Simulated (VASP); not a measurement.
# La2NiO4 (I4/mmm) in VASP: single point with r2SCAN

Aim: the single point of La2NiO4 with r2SCAN.

Everything below comes from runs of VASP 6.6.1. Logs are shortened: lines on timing, memory, paths and dates and some standing lists are left out, and cuts for length are marked.

## 1. The cell of the first run

Symmetry: I4/mmm, No. 139, tetragonal system. The conventional cell has a = 3.847 Å, b = 3.847 Å, c = 12.573 Å, α = 90.00°, β = 90.00°, γ = 90.00°. Within 3.1 Å of La (site symmetry 4mm) lie 9 O at 2.32 to 2.76 Å. Ni (site symmetry 4/mmm) has 6 O at 1.92 to 2.23 Å within 2.6 Å. O (site symmetry mmm) has 2 Ni at 1.92 Å and 4 La at 2.60 Å within 2.6 Å. O (site symmetry 4mm) has 1 Ni at 2.23 Å and 5 La at 2.32 to 2.76 Å and 4 O at 2.94 Å within 3.0 Å.

## 2. Single point, r2SCAN

Input file POSCAR:

```
La2NiO4
1.0
   -1.9234017700      1.9234017700      6.2867249300
    1.9234017700     -1.9234017700      6.2867249300
    1.9234017700      1.9234017700     -6.2867249300
La Ni O
2 1 4
Direct
    0.3614000000      0.3614000000      0.0000000000
    0.6386000000      0.6386000000      0.0000000000
    0.0000000000      0.0000000000      0.0000000000
    0.5000000000      0.0000000000      0.5000000000
    0.0000000000      0.5000000000      0.5000000000
    0.1770000000      0.1770000000      0.0000000000
    0.8230000000      0.8230000000      0.0000000000
```

Input file INCAR.step1:

```
PREC     = Accurate       # precision mode
ENCUT    = 520            # plane-wave cutoff, eV
ISMEAR   = -1             # smearing method
SIGMA    = 0.1            # smearing width, eV
LREAL    = F              # projectors in reciprocal space
LASPH    = T              # aspherical terms in the spheres
NELM     = 60             # most SCF steps
NBANDS   = 37             # bands
GGA      = PE             # functional
ALGO     = Normal         # electronic algorithm
EDIFF    = 1E-4           # SCF threshold, eV
LWAVE    = T              # write WAVECAR
LCHARG   = F              # write CHGCAR
```

Input file INCAR.step2:

```
PREC     = Accurate       # precision mode
ENCUT    = 520            # plane-wave cutoff, eV
EDIFF    = 1E-6           # SCF threshold, eV
ISMEAR   = -1             # smearing method
SIGMA    = 0.1            # smearing width, eV
LREAL    = F              # projectors in reciprocal space
LASPH    = T              # aspherical terms in the spheres
NELM     = 60             # most SCF steps
ALGO     = Normal         # electronic algorithm
ISIF     = 2              # what is computed and relaxed
LWAVE    = F              # write WAVECAR
LCHARG   = T              # write CHGCAR
METAGGA  = R2SCAN         # meta-GGA
LMIXTAU  = T            
LELF     = T              # ELF
LVHAR    = T            
NBANDS   = 37             # bands
ISTART   = 1
```

Input file KPOINTS:

```
regular mesh
0
Gamma
  7 7 7
```

Potentials or basis: VASP PAW PBE potentials, release 64 (La, Ni, O).

Run with:

```bash
cat potpaw_PBE.64/La/POTCAR potpaw_PBE.64/Ni/POTCAR potpaw_PBE.64/O/POTCAR > POTCAR
cp INCAR.step1 INCAR
mpirun -np 1 vasp_std > vasp.out
cp INCAR.step2 INCAR
mpirun -np 1 vasp_std > vasp.out
```

OUTCAR:

```text
PREC = Accurate
   ENCUT = 520
   EDIFF = 1E-6
   ISMEAR = -1
   LREAL = F
   LASPH = T
   NELM = 60
   ISIF = 2
   METAGGA = R2SCAN
   ISTART = 1

 ion  position               nearest neighbor table
   1  0.361  0.361  0.000-   6 2.32   4 2.60   5 2.60   4 2.60   5 2.60   7 2.76   7 2.76   7 2.76
                             7 2.76   3 3.23   3 3.23   3 3.23   3 3.23   2 3.49
   2  0.639  0.639  0.000-   7 2.32   5 2.60   4 2.60   4 2.60   5 2.60   6 2.76   6 2.76   6 2.76
                             6 2.76   3 3.23   3 3.23   3 3.23   3 3.23   1 3.49
   3  0.000  0.000  0.000-   4 1.92   5 1.92   5 1.92   4 1.92   6 2.23   7 2.23   2 3.23   1 3.23
                             2 3.23   1 3.23   2 3.23   1 3.23   2 3.23   1 3.23
   4  0.500  0.000  0.500-   3 1.92   3 1.92   2 2.60   2 2.60   1 2.60   1 2.60
   5  0.000  0.500  0.500-   3 1.92   3 1.92   2 2.60   2 2.60   1 2.60   1 2.60
   6  0.177  0.177  0.000-   3 2.23   1 2.32   2 2.76   2 2.76   2 2.76   2 2.76
   7  0.823  0.823  0.000-   3 2.23   2 2.32   1 2.76   1 2.76   1 2.76   1 2.76

  LATTYP: Found a body centered tetragonal cell.
 ALAT       =     3.8468035400
 C/A-ratio  =     3.2685448397

  Lattice vectors:

 A1 = (  -1.9234017700,   1.9234017700,   6.2867249300)
 A2 = (   1.9234017700,  -1.9234017700,   6.2867249300)
 A3 = (   1.9234017700,   1.9234017700,  -6.2867249300)

Analysis of symmetry for initial positions (statically):
=====================================================================
 Subroutine PRICEL returns:
 Original cell was already a primitive cell.

 Routine SETGRP: Setting up the symmetry group for a
 body centered tetragonal supercell.

 Subroutine GETGRP returns: Found 16 space group operations
 (whereof 16 operations were pure point group operations)
 out of a pool of 16 trial point group operations.

The static configuration has the point symmetry D_4h.

Analysis of symmetry for dynamics (positions and initial velocities):
=====================================================================
 Subroutine PRICEL returns:
 Original cell was already a primitive cell.

 Routine SETGRP: Setting up the symmetry group for a
 body centered tetragonal supercell.

 Subroutine GETGRP returns: Found 16 space group operations
 (whereof 16 operations were pure point group operations)
 out of a pool of 16 trial point group operations.

The dynamic configuration has the point symmetry D_4h.

 Subroutine INISYM returns: Found 16 space group operations
 (whereof 16 operations are pure point group operations),
 and found     1 'primitive' translations

----------------------------------------------------------------------------------------

                                     Primitive cell

  volume of cell :      93.0303

  direct lattice vectors                    reciprocal lattice vectors
    -1.923401770  1.923401770  6.286724930     0.000000000  0.259956088  0.079532667
     1.923401770 -1.923401770  6.286724930     0.259956088  0.000000000  0.079532667
     1.923401770  1.923401770 -6.286724930     0.259956088  0.259956088  0.000000000

  length of vectors
     6.849953218  6.849953218  6.849953218     0.271850350  0.271850350  0.367633425

  position of ions in fractional coordinates (direct lattice)
     0.361400000  0.361400000  0.000000000
     0.638600000  0.638600000  0.000000000
     0.000000000  0.000000000  0.000000000
     0.500000000  0.000000000  0.500000000
     0.000000000  0.500000000  0.500000000
     0.177000000  0.177000000  0.000000000
     0.823000000  0.823000000  0.000000000

  ion indices of the primitive-cell ions
   primitive index   ion index
                 1           1
                 2           2
                 3           3
                 4           4
                 5           5
                 6           6
                 7           7

----------------------------------------------------------------------------------------

 KPOINTS: regular mesh

Automatic generation of k-mesh.
 Grid dimensions read from file:
 generate k-points for:    7    7    7

 Generating k-lattice:

  Cartesian coordinates                     Fractional coordinates (reciprocal lattice)
     0.000000000  0.037136584  0.011361810     0.142857143  0.000000000  0.000000000
     0.037136584  0.000000000  0.011361810     0.000000000  0.142857143  0.000000000
     0.037136584  0.037136584  0.000000000     0.000000000  0.000000000  0.142857143

  Length of vectors
     0.038835764  0.038835764  0.052519061

  Shift w.r.t. Gamma in fractional coordinates (k-lattice)
     0.000000000  0.000000000  0.000000000

 Subroutine IBZKPT returns following result:
 ===========================================

 Found     40 irreducible k-points:

 Following reciprocal coordinates:
            Coordinates               Weight
  0.000000  0.000000  0.000000      1.000000
  0.142857  0.000000 -0.000000      8.000000
  0.285714  0.000000 -0.000000      8.000000
  0.428571  0.000000 -0.000000      8.000000
  0.142857  0.142857 -0.000000      8.000000
  0.285714  0.142857  0.000000     16.000000
[... 16 lines left out ...]
 -0.142857  0.285714  0.142857      8.000000
 -0.428571  0.428571  0.142857      8.000000
 [... further k-points ...]
   k-points           NKPTS =     40   k-points in BZ     NKDIM =     40   number of bands    NBANDS=     37
   number of dos      NEDOS =    301   number of ions     NIONS =      7
   total plane-waves  NPLWV = 157464
   dimension x,y,z NGX =    54 NGY =   54 NGZ =   54
   dimension x,y,z NGXF=   108 NGYF=  108 NGZF=  108
   ions per type =               2   1   4
   NGX,Y,Z   is equivalent  to a cutoff of  13.11, 13.11, 13.11 a.u.
   NGXF,Y,Z  is equivalent  to a cutoff of  26.21, 26.21, 26.21 a.u.
 SYSTEM =  unknown system
   PREC   = accura    normal or accurate (medium, high low for compatibility)
   ISTART =      1    job   : 0-new  1-cont  2-samecut
   ICHARG =      0    charge: 1-file 2-atom 10-const
   ISPIN  =      1    spin polarized calculation?
   LNONCOLLINEAR =      F non collinear calculations
   LSORBIT =      F    spin-orbit coupling
   LASPH  =      T    aspherical Exc in radial PAW
   ENCUT  =  520.0 eV  38.22 Ry    6.18 a.u.  12.74 12.74 12.74*2*pi/ulx,y,z
   NELM   =     60;   NELMIN=  2; NELMDL=  0     # of ELM steps
   EDIFF  = 0.1E-05   stopping-criterion for ELM
   LREAL  =      F    real-space projection
   EDIFFG = 0.1E-04   stopping-criterion for IOM
   NSW    =      0    number of steps for IOM
   IBRION =     -1    ionic relax: 0-MD 1-quasi-New 2-CG
   NFREE  =      0    steps in history (QN), initial steepest desc. (CG)
   ISIF   =      2    stress and relaxation
   ISYM   =      2    0-nonsym 1-usesym 2-fastsym
   POTIM  = 0.5000    time-step for ionic-motion
   TEBEG  =    0.0;   TEEND  =   0.0 temperature during run
   PSTRESS=    0.0 pullay stress
   NELECT =      56.0000    total number of electrons
   NUPDOWN=      -1.0000    fix difference up-down
   EMIN   =  10.00;   EMAX   =-10.00  energy-range for DOS
   EFERMI =   0.00;   METHOD = LEGACY
   ISMEAR =    -1;   SIGMA  =   0.10  broadening in eV -4-tet -1-fermi 0-gaus
   EFERMI_NEDOS =   21; number of points for ismear=-14 and -15
   IALGO  =     38    algorithm
   IMIX   =      4    mixing-type and parameters
     AMIX     =   0.40;   BMIX     =  1.00
     AMIX_MAG =   1.60;   BMIX_MAG =  1.00
  volume/ion in A,a.u.               =      13.29        89.69
  Fermi-wavevector in a.u.,A,eV,Ry     =   1.382280  2.612130 25.996623  1.910698
  Thomas-Fermi vector in A             =   2.506986
   LORBIT       =      0    0 simple, 1 ext, 2 COOP (PROOUT), +10 PAW based schemes
   METAGGA = R2SCAN    functional components
   LHFCALC =     F    Hartree Fock is set to
   AEXX    =    0.0000 exact exchange contribution
   IVDW    =     0    specifies the selected vdW correction
   LEPSILON=     F    determine dielectric tensor
   LRPA    =     F    only Hartree local field effects (RPA)
 non-spin polarized calculation
  energy-cutoff  :      520.00
  volume of cell :       93.03
 maximum number of plane-waves:      2518
 NGX is ok and might be reduce to    54
   NGX = 25   NGY = 25   NGZ = 25

 number of electron      56.0000002 magnetization

 Free energy of the ion-electron system (eV)
  ---------------------------------------------------
  ext. energy  EPLUGINS =         0.00000000
  ---------------------------------------------------
  free energy    TOTEN  =      -115.52657212 eV

  energy without entropy =     -115.45552145  energy(sigma->0) =     -115.49104678

 E-fermi :   9.5635     XC(G=0): -12.0201

 val. band max:        9.5419954982   @ k =   0.2857   0.1429   0.1429
 cond. band min:       9.5793973822   @ k =   0.4286   0.2857  -0.0000
 fundamental gap:      0.0374018840
 Fermi energy:         9.5635343846

 k-point     1 :       0.0000    0.0000    0.0000
  band No.  band energies     occupation
      1     -24.4458      2.00000
      2     -24.2147      2.00000
      3     -12.1443      2.00000
      4     -10.6464      2.00000
      5     -10.4316      2.00000
      6     -10.3925      2.00000
[... 29 lines left out ...]
     36      12.2175      0.00000
     37      12.4087      0.00000

 k-point     2 :       0.1429    0.0000   -0.0000
  band No.  band energies     occupation
      1     -24.4233      2.00000
      2     -24.2120      2.00000
      3     -12.0575      2.00000
      4     -10.8242      2.00000
      5     -10.4864      2.00000
      6     -10.4613      2.00000
[... 29 lines left out ...]
     36      12.2665      0.00000
     37      12.4021      0.00000
[... 838 lines left out ...]
     36      12.3244      0.00000
     37      12.3537      0.00000

 k-point    24 :      -0.4286    0.4286    0.1429
  band No.  band energies     occupation
      1     -24.2629      2.00000
      2     -24.1952      2.00000
      3     -11.6651      2.00000
      4     -11.1860      2.00000
      5     -10.7735      2.00000
      6     -10.3863      2.00000
[... 29 lines left out ...]
     36      12.1922      0.00000
     37      12.2738      0.00000

 [... further k-points ...]

------------------------ aborting loop because EDIFF is reached ----------------------------------------

  FORCE on cell =-STRESS in cart. coord.  units (eV):
  Direction    XX          YY          ZZ          XY          YZ          ZX
  --------------------------------------------------------------------------------------
  -------------------------------------------------------------------------------------
  Total       -1.7998213     -1.7998213      1.5178321      0.0000000     -0.0000000      0.0000000
  in kB      -30.9967031    -30.9967031     26.1402560      0.0000000     -0.0000000      0.0000000
  external PRESSURE =     -11.9510501 kB  Pullay stress =       0.0000000 kB

 VOLUME and BASIS-vectors are now :
 -----------------------------------------------------------------------------
  energy-cutoff  :      520.00
  volume of cell :       93.03
      direct lattice vectors                 reciprocal lattice vectors
    -1.923401770  1.923401770  6.286724930     0.000000000  0.259956088  0.079532667
     1.923401770 -1.923401770  6.286724930     0.259956088  0.000000000  0.079532667
     1.923401770  1.923401770 -6.286724930     0.259956088  0.259956088  0.000000000

 POSITION                                       TOTAL-FORCE (eV/Angst)
 -----------------------------------------------------------------------------------
      0.00000      0.00000      4.54404        -0.000000     -0.000000      0.655241
      0.00000      0.00000      8.02941        -0.000000     -0.000000     -0.655241
      0.00000      0.00000      0.00000         0.000000      0.000000     -0.000000
      0.00000      1.92340      0.00000         0.000000      0.000000     -0.000000
      1.92340      0.00000      0.00000         0.000000      0.000000     -0.000000
      0.00000      0.00000      2.22550        -0.000000     -0.000000      0.358635
      0.00000      0.00000     10.34795         0.000000      0.000000     -0.358635
 -----------------------------------------------------------------------------------
    total drift:                                0.000000     -0.000000     -0.000000

  FREE ENERGIE OF THE ION-ELECTRON SYSTEM (eV)
  ---------------------------------------------------
  free  energy   TOTEN  =      -115.5265721163 eV

  energy  without entropy=     -115.4555214467  energy(sigma->0) =     -115.49104678
```

Wall time 53 min (1 thread of AMD EPYC 9R45 (Zen 5), shared host); peak memory 0.51 GiB.

What came out:

```yaml
Free_energy: -115.5266 eV
Pressure: -1.2 GPa
Largest_force: 0.655 eV/Å
Band_gap_on_the_k_mesh: zero (bands 28 and 29 overlap by 0.76 eV)
```

Forces in eV/Å, atoms in the order of the input:
```
La   0.000  0.000  0.655
La   0.000  0.000 -0.655
Ni   0.000  0.000  0.000
O    0.000  0.000  0.000
O    0.000  0.000  0.000
O    0.000  0.000  0.359
O    0.000  0.000 -0.359
```

Stress tensor (GPa, compression positive):
```
-3.10  0.00  0.00
 0.00 -3.10  0.00
 0.00  0.00  2.61
```

Levels at points of the mesh, in eV from the Fermi level:
```tsv
k point	band 25	band 26	band 27	band 28	band 29	band 30	band 31	band 32
(0.00, 0.00, 0.00)	-2.70	-2.08	-2.08	-1.09	-0.64	0.75	1.77	1.96
```

Caveat: the PAW data sets were made with another functional, which shifts forces and pressure a little; spin-orbit coupling is left out, which moves the levels of the heavy elements; the run has no spin polarisation; semilocal functionals often make such compounds metallic where correlation or magnetic order opens a gap, which also shifts bond lengths. With open d or f shells a metallic result of r2SCAN can be an artefact of self-interaction; +U or a hybrid may open a gap.
